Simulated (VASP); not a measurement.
Here is a VASP 6.6.1 calculation.

Contents of INCAR:

```
SYSTEM = ScF3
PREC     = Accurate       ! precision mode
ENCUT    = 520            ! plane-wave cutoff, eV
EDIFF    = 1E-7           ! SCF threshold, eV
ISMEAR   = 0              ! smearing method
SIGMA    = 0.01           ! smearing width, eV
LREAL    = .FALSE.        ! projectors in reciprocal space
LASPH    = .TRUE.         ! aspherical terms in the spheres
NELM     = 150            ! most SCF steps
ALGO     = Normal         ! electronic algorithm
ISIF     = 2              ! what is computed and relaxed
LWAVE    = .FALSE.        ! write WAVECAR
LCHARG   = .FALSE.        ! write CHGCAR
LMAXMIX  = 4              ! l up to which the mixer works
LDAU     = .TRUE.         ! DFT+U
LDAUTYPE = 2            
LDAUL    = 2 -1           ! shell
LDAUU    = 4.5 0          ! U, eV
LDAUJ    = 0 0          
LDAUPRINT= 1            
GGA      = PS             ! functional
IVDW     = 13             ! dispersion correction
NBANDS   = 24             ! bands
```

The input KPOINTS:

```
regular mesh
0
G
  7 7 7
  0 0 0
```

POSCAR

```
ScF3
1.0
    4.0124500000      0.0000000000      0.0000000000
    0.0000000000      4.0124500000      0.0000000000
    0.0000000000      0.0000000000      4.0124500000
Sc F
1 3
Direct
    0.0000000000      0.0000000000      0.0000000000
    0.0000000000      0.0000000000      0.5000000000
    0.0000000000      0.5000000000      0.0000000000
    0.5000000000      0.0000000000      0.0000000000
```

Potentials or basis: VASP PAW PBE potentials, release 64 (Sc_sv, F).

Command:

```sh
$ cat potpaw_PBE.64/Sc_sv/POTCAR potpaw_PBE.64/F/POTCAR > POTCAR
$ mpirun -np 1 vasp_std > vasp.out
```

What does it give for the band gap on the k mesh?

7.43 eV, indirect (least direct gap 7.95 eV).

Estimate the pressure.

6.5 GPa.

Estimate the dispersion energy per atom.

-0.060 eV.

Eigenvalues of the final occupation matrices:
| site | spin | trace | eigenvalues |
| --- | --- | --- | --- |
| site 1 d | 1 | 0.39 | 0.04 0.04 0.04 0.14 0.14 |
| site 1 d | 2 | 0.39 | 0.04 0.04 0.04 0.14 0.14 |

Caveat: the PAW data sets were made with another functional, which shifts forces and pressure a little; an odd mesh through Γ misses points on the zone boundary, where band edges often lie.

The PBEsol+D4+U single point behind this (4 atoms in its input) took 14 s of wall time on one MPI rank of Intel Xeon 6975P-C (Granite Rapids). The host was shared, so the time is rough.
